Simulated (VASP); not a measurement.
MnGe2, 6 atoms in the cell. The structure is tetragonal, space group I4/mcm (No. 140). The conventional cell has a = 5.954 Å, b = 5.954 Å, c = 5.015 Å, α = 90.00°, β = 90.00°, γ = 90.00°. Mn (site symmetry 422) has 2 Mn at 2.51 Å and 8 Ge at 2.57 Å as nearest neighbours. Around Ge (site symmetry m2m) lie 4 Mn at 2.57 Å and 3 Ge at 2.65 to 2.95 Å. The cell comes from a database or a generator and needn't be the stable form of this composition.

- Program: VASP 6.6.1
- Task: single point
- Functional: PBE
- Potentials or basis: VASP PAW PBE potentials, release 64 (Mn_pv, Ge_d)
- Cutoff: 520 eV
- k mesh: 10 × 10 × 10
- Occupations: gaussian, width 0.1 eV
- Spin: collinear spin, typed start
- Starting moments: [-2.04, -2.04, 0.0, 0.0, 0.0, 0.0] μB
- Dipole correction: no
- Further INCAR settings: ALGO = Normal; EDIFF = 1e-06; NBANDS = 54

Potentials or basis: VASP PAW PBE potentials, release 64 (Mn_pv, Ge_d).

Launch:

```bash
$ cat potpaw_PBE.64/Mn_pv/POTCAR potpaw_PBE.64/Ge_d/POTCAR > POTCAR
$ mpirun -np 1 vasp_std > vasp.out
```

Hardware: 1 thread of Intel(R) Xeon(R) 6975P-C (Granite Rapids), with other jobs on the host.

Q: How long does it take, and how much memory?

A: Wall time 6.3 min on 1 thread of Intel(R) Xeon(R) 6975P-C (Granite Rapids), on a shared host, peak memory 0.7 GiB. Counts: scf iterations 16, k points 102.
